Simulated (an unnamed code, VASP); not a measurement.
# Cross-check of F (Fluorine) between VASP and the unnamed code

Wanted: the spread between two codes on one cell, functional and k mesh. Of the first pair: The structure shown is the start of the unnamed-code relaxation below; VASP solves that cell, so the two are compared at the walk's first step.

Main program and level: unnamed code; plane waves, with VASP 6.6.1 beside it; PBEsol.

**1. Set-up**

Symmetry: C2/m, No. 12, monoclinic system. Conventional cell: a = 5.388 Å, b = 3.213 Å, c = 7.135 Å, α = 90.00°, β = 102.17°, γ = 90.00°. F has 1 F at 1.37 Å nearest. F has 1 F at 1.37 Å nearest.

Coordinates:

```cif
data_structure
_symmetry_space_group_name_H-M 'C2/m'
_symmetry_Int_Tables_number 12
_cell_length_a 5.3877
_cell_length_b 3.2130
_cell_length_c 7.1351
_cell_angle_alpha 90.000
_cell_angle_beta 102.174
_cell_angle_gamma 90.000
_cell_volume 120.74
loop_
_atom_site_label
_atom_site_type_symbol
_atom_site_symmetry_multiplicity
_atom_site_Wyckoff_symbol
_atom_site_fract_x
_atom_site_fract_y
_atom_site_fract_z
_atom_site_occupancy
F1 F 4 i 0.06286 0.00000 0.09421 1
F2 F 4 i 0.49971 0.00000 0.59611 1
```

**2. The unnamed code: relaxation, PBEsol**

The unnamed code runs on its default PAW (the set named soft_2) files.

The two programs are compared at the cell with which this relaxation starts, whose forces are those of its first step.

input.yaml

```yaml
crystal:
  lattice:
    - [2.693861799, -1.6065212183, 0.0]
    - [2.693861799, 1.6065212183, 0.0]
    - [-1.504656018, 0.0, 6.974669747]
  atoms:
    - { symbol: F, position: [0.0628561078, 0.0628561078, 0.0942131964] }
    - { symbol: F, position: [0.9371438922, 0.9371438922, 0.9057868036] }
    - { symbol: F, position: [0.499712342, 0.499712342, 0.5961091839] }
    - { symbol: F, position: [0.500287658, 0.500287658, 0.4038908161] }
kpoints:
  mp_grid: { grid: [10, 10, 4] }
hamiltonian:
  xc: pbesol
scf:
  occupations: { method: gaussian, width: 0.02 }
output:
  forces: true
  stress: true
  eigenvalues: true
relax:
  adjacent_minimum: "off"
  f_tol: 0.001
  max_steps: 60
  cell: { stress_tol: 0.02, fix: [volume] }
```

Run with:

```
> dft run input.yaml --threads 4 --pin off --max-ram 8192MiB --backend cpu --events-out ev --progress --plain --runs-dir out
```

Numbers of over 12 decimals in the logs are rounded to 6 here.

The program printed:

```text
Engine: dft, aarch64-unknown-linux-gnu
Pseudopotentials: kind: paw
Pseudopotential: F, paw, valence charge 7, recommended cutoff 420 eV (normal), F.paw
Functional definition: PBEsol
  exchange = pbesol_x
  correlation = pbesol_c
Crystal: 4 atoms, lattice volume = 60.369 Å³
Basis set: ecut = 420 eV, 1171 PW (Γ), exchange–correlation on 48×48×96 points (8 copies of the dense FFT grid, shifted against one another)
Bands: 18, of which v1, the nominal top of the filled ones, is band 14 counted from 1 (13 counted from 0)
Symmetry: 4 space group operations
Space group: C2/m (ITA 12), of the structure as read, at distance tolerance 3.9e-5 Å
k-points: 117 of 400
Non-local potential: F, projectors of the file, l = 0: 2, l = 1: 2, l = 2: 1
PAW form: soft (Blöchl's): semilocal exchange-correlation on the pseudo side does not see the compensation charge
PAW frozen core: F, regenerated for the run's functional, and the local potential with it (the file was generated under x = pbe(κ = 0.804, μ = 0.219515), c = pbe(β = 0.066725))
PAW one-centre angular grid: F, 110 points (default); XC on 64 Gauss nodes
Initial density: superposition of atomic densities (neutral atoms: chi_scale 0, normalization atom), corrected by the library's trained network
Initial wavefunctions: pseudopotential atomic-orbital guess
Functional: x = pbesol(κ = 0.804, μ = 0.123457), c = pbesol(β = 0.046)
SCF iter   1: F=—  HF=-3190.582760 eV  |F-HF|=—  |Δ(HF+E_count)|=         —  Δρ=9.68e-3  dr2=2.74e-2  ethr=1.77e-3  ⟨swp⟩=5.9  Hψ=9997  notcnv=0
preconditioner: auto → none  [insulator: Δε(μ)=3.097 eV  Ē_g=16.702 eV  σ=0.020 eV  W_gap=1.00  n_scr=16 (ndim 8)  ℏωp=25.3 eV  f_vac=0.297  D(μ)=0.00/eV (n_scr^D=0)  ε∞_Penn≈3.3]
SCF iter   2: F=—  HF=-3190.573600 eV  |F-HF|=—  |Δ(HF+E_count)|=   9.16e-3  Δρ=1.44e-3  dr2=3.73e-4  ethr=9.77e-5  ⟨swp⟩=2.0  Hψ=4762  notcnv=0
SCF iter   3: F=—  HF=-3190.573841 eV  |F-HF|=—  |Δ(HF+E_count)|=   2.41e-4  Δρ=6.30e-4  dr2=4.60e-5  ethr=1.33e-6  ⟨swp⟩=2.0  Hψ=3925  notcnv=0
SCF iter   4: F=—  HF=-3190.573992 eV  |F-HF|=—  |Δ(HF+E_count)|=   1.51e-4  Δρ=2.01e-4  dr2=4.95e-6  ethr=1.64e-7  ⟨swp⟩=2.0  Hψ=3588  notcnv=0
iter 5 did not close the SCF: its close was put off for the readings that it lacked (scf_convergence_deferred on its scf_iter line)
SCF iter   5: F=-3190.574014 eV  HF=-3190.574014 eV  |F-HF|=4.06e-7  |Δ(HF+E_count)|=   2.20e-5  Δρ=2.27e-5  dr2=6.50e-8  ethr=1.77e-8  ⟨swp⟩=2.4  Hψ=3851  notcnv=0
SCF iter   6: F=-3190.574014 eV  HF=-3190.574014 eV  |F-HF|=4.48e-9  |Δ(HF+E_count)|=   4.38e-7  Δρ=5.40e-6  dr2=9.98e-9  ethr=2.32e-10  ⟨swp⟩=2.0  Hψ=7528  notcnv=0
SCF 1 converged in 6 iterations: F = -3190.574014 eV  dr2 = 9.98e-9
  greatest PAW one-centre occupation: 0.938 electrons in one spin orbital (limit 2), on the F atom at site 3 (counted from 0), in its partial waves of l = 0
relax step   1: F+E_penalty+E_count = -3190.57401439 eV  Δ(F+E_penalty+E_count) = +0.000e0 eV  max|allowed force component| = 1.129e0 eV/Å  Δτ_max = 0.0000 Å  P = +3.471 GPa  Ω = 60.369 Å³  fix = [volume]  reactions: volume +3.471 GPa  (6 SCF iters, dr2 threshold 1.00e-7 eV, accepted)
[...]
relax step   2: F+E_penalty+E_count = -3190.60304573 eV  Δ(F+E_penalty+E_count) = -2.903e-2 eV  max|allowed force component| = 4.039e-1 eV/Å  Δτ_max = 0.0227 Å  P = +1.678 GPa  Ω = 60.369 Å³  energy of the carried Pulay correction = +1.319e-16 eV  fix = [volume]  reactions: volume +1.678 GPa  (5 SCF iters, dr2 threshold 4.00e-7 eV, accepted)
[...]
relax step  48: F+E_penalty+E_count = -3190.61340739 eV  Δ(F+E_penalty+E_count) = -5.257e-5 eV  max|allowed force component| = 1.329e-4 eV/Å  Δτ_max = 0.0007 Å  P = +0.604 GPa  Ω = 60.369 Å³  energy of the carried Pulay correction = +4.109e-5 eV  fix = [volume]  reactions: volume +0.604 GPa  (5 SCF iters, dr2 threshold 1.84e-9 eV, accepted)
[...]
relax step  49: F+E_penalty+E_count = -3190.61339052 eV  Δ(F+E_penalty+E_count) = +1.688e-5 eV  max|allowed force component| = 1.310e-4 eV/Å  Δτ_max = 0.0000 Å  P = +0.603 GPa  Ω = 60.369 Å³  fix = [volume]  reactions: volume +0.603 GPa  stress off target by 2.39e-2 GPa on what of the cell is left free  SCF on the basis re-selected at this cell (its energy is not comparable with the rows above)  (5 SCF iters)
[...]
relax step  50: F+E_penalty+E_count = -3190.61335829 eV  Δ(F+E_penalty+E_count) = +3.223e-5 eV  max|allowed force component| = 6.368e-4 eV/Å  Δτ_max = 0.0005 Å  P = +0.602 GPa  Ω = 60.369 Å³  energy of the carried Pulay correction = -4.099e-5 eV  fix = [volume]  reactions: volume +0.602 GPa  (5 SCF iters, dr2 threshold 1.43e-9 eV, accepted)
[...]
relax step  51: F+E_penalty+E_count = -3190.61332113 eV  Δ(F+E_penalty+E_count) = +3.716e-5 eV  max|allowed force component| = 5.760e-4 eV/Å  Δτ_max = 0.0000 Å  P = +0.603 GPa  Ω = 60.369 Å³  fix = [volume]  reactions: volume +0.603 GPa  stress off target by 1.85e-2 GPa on what of the cell is left free  SCF on the basis re-selected at this cell (its energy is not comparable with the rows above)  (5 SCF iters)
basis re-selected at this cell: Δ(F+E_penalty+E_count) = +3.716e-5 eV, ΔP = +0.001 GPa vs the last step (what re-selecting the basis moved, of the pressure what is left beyond the Pulay correction that the steps carried, after the strain that the cell walked since its last selection, with what the two solves' SCF thresholds leave and, on support functions, any second-order correction that the steps lacked; it is no m [...]
SCF converged after 5 iterations
Free energy (F): -3190.613321 eV
Harris-Foulkes:  -3190.613321 eV  (|F-HF|=3.42e-10)
Internal energy: -3190.613321 eV  (E = F + TS)
E sigma→0 (E₀):  -3190.613321 eV
Fermi energy:    -1.658834 eV
--- Per-component energies (eV) ---
  E_band       = -320.142069
  E_kinetic    = 807.182228
  E_local      = -2777.674913  (includes V_loc(G=0)·N_el)
  E_nonlocal   = 294.962931
  E_hartree    = 1003.963957
  E_xc         = -307.642126
  E_vxc        = -396.272612  (∫ρ·V_xc dr)
  E_paw        = -769.044416  (= ΣΔE_a)
  E_vpaw       = -256.275523  (= ΣTr[D̂ρ^β])
  E_aug_tail   = 0.007907  (compensation charges beyond the density's cutoff)
  E_ewald      = -1442.538660
  E_core_change = 0.169771  (= ΣΔE_core)
  E_smearing   = -0.000000  (= −TS)
  E_closure    = 0.000000  (closes the sum)
  Σ components = -3190.613321   (vs F -3190.613321, Δ=0.00e0)
--- Forces (eV/Å), atoms counted from 1 ---
  atom   1  F      0.00016542    -0.00000000    -0.00057598
  atom   2  F     -0.00016542     0.00000000     0.00057598
  atom   3  F      0.00025834     0.00000000     0.00056683
  atom   4  F     -0.00025834    -0.00000000    -0.00056683
  max |Σ_I F_I| component: 1.08e-19 eV/Å
--- Stress (GPa, compression-positive) ---
        0.617888      -0.000000      -0.008530
       -0.000000       0.589322       0.000000
       -0.008528       0.000000       0.602073
  P = ⅓ Tr σ = 0.6031 GPa (6.031 kbar)
--- Band table (eV; the first three rows and the last of 117) ---
  k-point 0: bands = [... 10 lower, -3.4789, -3.2628, -3.2476, -3.1446, -0.2676, 0.7921, 6.1207, 8.4388]
  k-point 1: bands = [... 10 lower, -3.4616, -3.2814, -3.2521, -3.1552, -0.1185, 0.6270, 6.3635, 7.8177]
  k-point 2: bands = [... 10 lower, -3.4310, -3.3277, -3.2373, -3.1684, 0.2105, 0.2836, 6.9741, 7.0063]
  k-point 116: bands = [... 10 lower, -3.6669, -3.5514, -3.2727, -3.2015, 0.3305, 0.4040, 10.5656, 10.8021]
--- Relaxed structure (38 steps of the walk, 38 accepted, 13 SCFs on fresh bases) ---
  F+E_penalty+E_count = -3190.61332113 eV   max|allowed force component| = 5.760e-4 eV/Å   (the final SCF, on the basis selected at the relaxed cell)
  cell:  # Å, volume = 60.3692 Å³
    - [2.791529, -1.596523, -0.163773]
    - [2.791529, 1.596523, -0.163773]
    - [-1.983232, 1.6716778773917114e-17, 6.889152]
  atoms:
    - { symbol: F, position: [0.085523, 0.085523, 0.097151] }
    - { symbol: F, position: [0.914477, 0.914477, 0.902849] }
    - { symbol: F, position: [0.498198, 0.498198, 0.597226] }
    - { symbol: F, position: [0.501802, 0.501802, 0.402774] }
```

Elapsed: 76 s, on 4 threads of Arm Neoverse V1, shared host; peak memory 0.42 GiB.

In the SCF lines HF is the Harris–Foulkes energy and dr2 the Hartree energy of the density residual, in eV; the loop may stop once dr2 is under the threshold and the program's other checks hold. Hψ counts applications of the Hamiltonian.

**3. VASP: single point, PBEsol, start cell, pair 1**

The same cell, functional, mesh and smearing now go to VASP, with its own data sets.

Lines of VASP's logs that name or quote its potential files are left out.

INCAR

```
SYSTEM = F
PREC = Accurate
ENCUT = 520
EDIFF = 1E-06
NELM = 120
ISMEAR = 0
SIGMA = 0.02
LREAL = .FALSE.
ALGO = Normal
GGA = PS
NBANDS = 20
LORBIT = 11
LWAVE = .FALSE.
LCHARG = .FALSE.
ISIF = 2
LASPH = .TRUE.
GGA_COMPAT = .FALSE.
EFERMI = MIDGAP
KPAR = 2
```

POSCAR

```
F
1.0
    2.6938620000     -1.6065210000      0.0000000000
    2.6938620000      1.6065210000      0.0000000000
   -1.5046560000      0.0000000000      6.9746700000
F
4
Direct
    0.0628561265      0.0628561265      0.0942132029
    0.9371438735      0.9371438735      0.9057867971
    0.4997123636      0.4997123636      0.5961092066
    0.5002876364      0.5002876364      0.4038907934
```

KPOINTS

```
Automatic mesh
0
Gamma
10 10 4
0 0 0
```

Potentials, in the order of the species: F (PBE family, release 64).

Run with:

```
> mpirun -np 2 vasp_std
```

The program printed:

```text
[banner, memory and clock lines left out]
running    2 mpi-ranks, on    1 nodes
 distrk:  each k-point on    1 cores,    2 groups
 distr:  one band on    1 cores,    1 groups

 POSCAR found type information on POSCAR F
 POSCAR found :  1 types and       4 ions
|                                                                             |
|               ----> ADVICE to this user running VASP <----                  |
|                                                                             |
|     You enforced a specific xc type in the INCAR file but a different       |
|     [... a line on the potential file left out ...]
|     I HOPE YOU KNOW WHAT YOU ARE DOING!                                     |
|                                                                             |

 LDA part: xc-table for (Slater+PW92), standard interpolation
 POSCAR, INCAR and KPOINTS ok, starting setup
 FFT: planning ... GRIDC
 FFT: planning ... GRID_SOFT
 FFT: planning ... GRID
 WAVECAR not read
 entering main loop
       N       E                     dE             d eps       ncg     rms          rms(c)
DAV:   1     0.179352992360E+03    0.17935E+03   -0.16070E+04  4704   0.131E+03
DAV:   2    -0.157307894351E+01   -0.18093E+03   -0.17610E+03  6624   0.309E+02
DAV:   3    -0.945488141443E+01   -0.78818E+01   -0.78476E+01  5304   0.638E+01
DAV:   4    -0.950368182287E+01   -0.48800E-01   -0.48794E-01  5116   0.580E+00
DAV:   5    -0.950396746672E+01   -0.28564E-03   -0.28563E-03  5324   0.430E-01    0.112E+01
DAV:   6    -0.816162774682E+01    0.13423E+01   -0.50854E-01  4872   0.801E+00    0.629E+00
DAV:   7    -0.771130869179E+01    0.45032E+00   -0.66368E-01  4792   0.858E+00    0.745E-01
DAV:   8    -0.770879232773E+01    0.25164E-02   -0.83564E-02  4992   0.229E+00    0.119E-01
DAV:   9    -0.770885813258E+01   -0.65805E-04   -0.11024E-03  5212   0.282E-01    0.670E-02
DAV:  10    -0.770894351464E+01   -0.85382E-04   -0.25342E-04  5000   0.144E-01    0.261E-02
DAV:  11    -0.770894786173E+01   -0.43471E-05   -0.28265E-05  5284   0.518E-02    0.667E-03
DAV:  12    -0.770894743561E+01    0.42612E-06   -0.33074E-06  5060   0.160E-02
   1 F= -.77089474E+01 E0= -.77089474E+01  d E =0.000000E+00
```

Parts of OUTCAR (step 3):

```text
ion  position               nearest neighbor table
   1  0.063  0.063  0.094-   2 1.37
   2  0.937  0.937  0.906-   1 1.37
   3  0.500  0.500  0.596-   4 1.37
   4  0.500  0.500  0.404-   3 1.37

  LATTYP: Found a base centered monoclinic cell.
 ALAT       =     5.3877240000
 B/A-ratio  =     0.5963635108
 C/A-ratio  =     1.3243301210
 COS(beta)  =    -0.2108801125

 Subroutine GETGRP returns: Found  4 space group operations
 (whereof  4 operations were pure point group operations)

The static configuration has the point symmetry C_2h.

 Found    117 irreducible k-points:

   k-points           NKPTS =    117   k-points in BZ     NKDIM =    117   number of bands    NBANDS=     20

   dimension x,y,z NGX =    24 NGY =   24 NGZ =   54
   dimension x,y,z NGXF=    48 NGYF=   48 NGZF=  108

   ENCUT  =  520.0 eV  38.22 Ry    6.18 a.u.   5.83  5.83 13.27*2*pi/ulx,y,z

   NELECT =      28.0000    total number of electrons

 k-points in reciprocal lattice and weights: Automatic mesh
   0.00000000  0.00000000  0.00000000       0.003
   0.10000000  0.00000000  0.00000000       0.010
   0.20000000  0.00000000  0.00000000       0.010
   0.30000000  0.00000000  0.00000000       0.010
   0.40000000  0.00000000  0.00000000       0.010
   0.50000000  0.00000000 -0.00000000       0.005
   0.10000000  0.10000000  0.00000000       0.005
   0.20000000  0.10000000  0.00000000       0.010
   0.30000000  0.10000000  0.00000000       0.010
[...]
-0.40000000  0.40000000  0.50000000       0.005
   0.50000000  0.50000000  0.50000000       0.003

 average (electrostatic) potential at core
       1 -83.4957       2 -83.4957       3 -83.4781       4 -83.4781

 E-fermi :  -3.0817

 k-point     1 :       0.0000    0.0000    0.0000
  band No.  band energies     occupation
    ...
     10      -8.2831      2.00000
     11      -4.8327      2.00000
     12      -4.8295      2.00000
     13      -4.7095      2.00000
     14      -4.6009      2.00000
     15      -1.5624      0.00000
     16      -0.3859      0.00000
     17       4.4483      0.00000
     18       6.4875      0.00000
     19       7.9162      0.00000
    ...

 k-point     2 :       0.1000    0.0000    0.0000
  band No.  band energies     occupation
    ...
     10      -8.3145      2.00000
     11      -4.8686      2.00000
     12      -4.8345      2.00000
     13      -4.7361      2.00000
     14      -4.6514      2.00000
     15      -1.5079      0.00000
     16      -0.4053      0.00000
     17       4.7164      0.00000
     18       6.7574      0.00000
     19       8.0834      0.00000
    ...

 k-point     3 :       0.2000    0.0000    0.0000
  band No.  band energies     occupation
    ...
     10      -8.3627      2.00000
     11      -4.9710      2.00000
     12      -4.8640      2.00000
     13      -4.8419      2.00000
     14      -4.7181      2.00000
     15      -1.3670      0.00000
     16      -0.4618      0.00000
     17       5.4618      0.00000
     18       7.5043      0.00000
     19       8.5763      0.00000
    ...

  Total        0.3245388      0.0115121      4.2505959      0.0000000      0.0000000      0.1069940
  in kB        8.6131462      0.3055267    112.8093230      0.0000000      0.0000000      2.8395833
  external PRESSURE =      40.5759986 kB  Pullay stress =       0.0000000 kB

  energy-cutoff  :      520.00
  volume of cell :       60.37
      direct lattice vectors                 reciprocal lattice vectors
     2.693862000 -1.606521000  0.000000000     0.185607132 -0.311231537  0.040041304
     2.693862000  1.606521000  0.000000000     0.185607132  0.311231537  0.040041304
    -1.504656000  0.000000000  6.974670000     0.000000000  0.000000000  0.143375959

 POSITION                                       TOTAL-FORCE (eV/Angst)
 -----------------------------------------------------------------------------------
      0.19689      0.00000      0.65711         0.481670      0.000000      1.587204
      3.68617      0.00000      6.31756        -0.481670      0.000000     -1.587204
      1.79537      0.00000      4.15766        -0.357530      0.000000      1.619768
      2.08769      0.00000      2.81701         0.357530      0.000000     -1.619768
 -----------------------------------------------------------------------------------
    total drift:                               -0.000000     -0.000000      0.000000

  FREE ENERGIE OF THE ION-ELECTRON SYSTEM (eV)
  ---------------------------------------------------
  free  energy   TOTEN  =        -7.7089474356 eV

  energy  without entropy=       -7.7089474356  energy(sigma->0) =       -7.70894744

 total charge
# of ion       s       p       d       tot
------------------------------------------
    1        1.764   4.141   0.000   5.904
    2        1.764   4.141   0.000   5.904
    3        1.764   4.141   0.000   5.905
    4        1.764   4.141   0.000   5.905
--------------------------------------------------
tot          7.054  16.563   0.000  23.618

[... 3 further parts left out ...]
```

The run ends at a pressure of 4.06 GPa, with forces up to 1.7 eV/Å.

**4. Differences**

Known differences besides the potentials themselves: the cutoff is 420 eV in the unnamed code and 520 eV in VASP; the unnamed code makes its cores anew for this functional, VASP keeps those of its PBE data sets. Total energies have different zeros and are not compared.

Forces (eV/Å; atoms numbered as in POSCAR):

```csv
atom,"unnamed code x, y, z","VASP x, y, z"
F1,"0.337, 0.000, 1.106","0.482, 0.000, 1.587"
F2,"-0.337, 0.000, -1.106","-0.482, 0.000, -1.587"
F3,"-0.251, 0.000, 1.129","-0.358, 0.000, 1.620"
F4,"0.251, 0.000, -1.129","0.358, 0.000, -1.620"
```

The forces differ by 290 meV/Å r.m.s., which is 30.3 % of the r.m.s. force of 0.958 eV/Å (both taken over all components).

**5. The unnamed code: relaxation, PBEsol**

This run makes the geometry at which the two programs are then compared.

The structure compared here is the end of the unnamed-code relaxation.

This is the run of step 2 again, met here at its other cell.

(Part 1 of 2 ends here.)

[Lines on the potential files, build, host, timing and source positions are cut from VASP's logs without a mark.]

[Logs are printed without paths, hosts, clocks, repeated set-up lines and the standing remarks that a program may print on its own settings, such as how far it seeks lower states.]

[Hosts, paths, dates, database ids (printed as entryN), source tags and the programs' standing remarks are cut or masked in the printed files.]

[VASP runs that did not converge can be left out without a line of their own.]
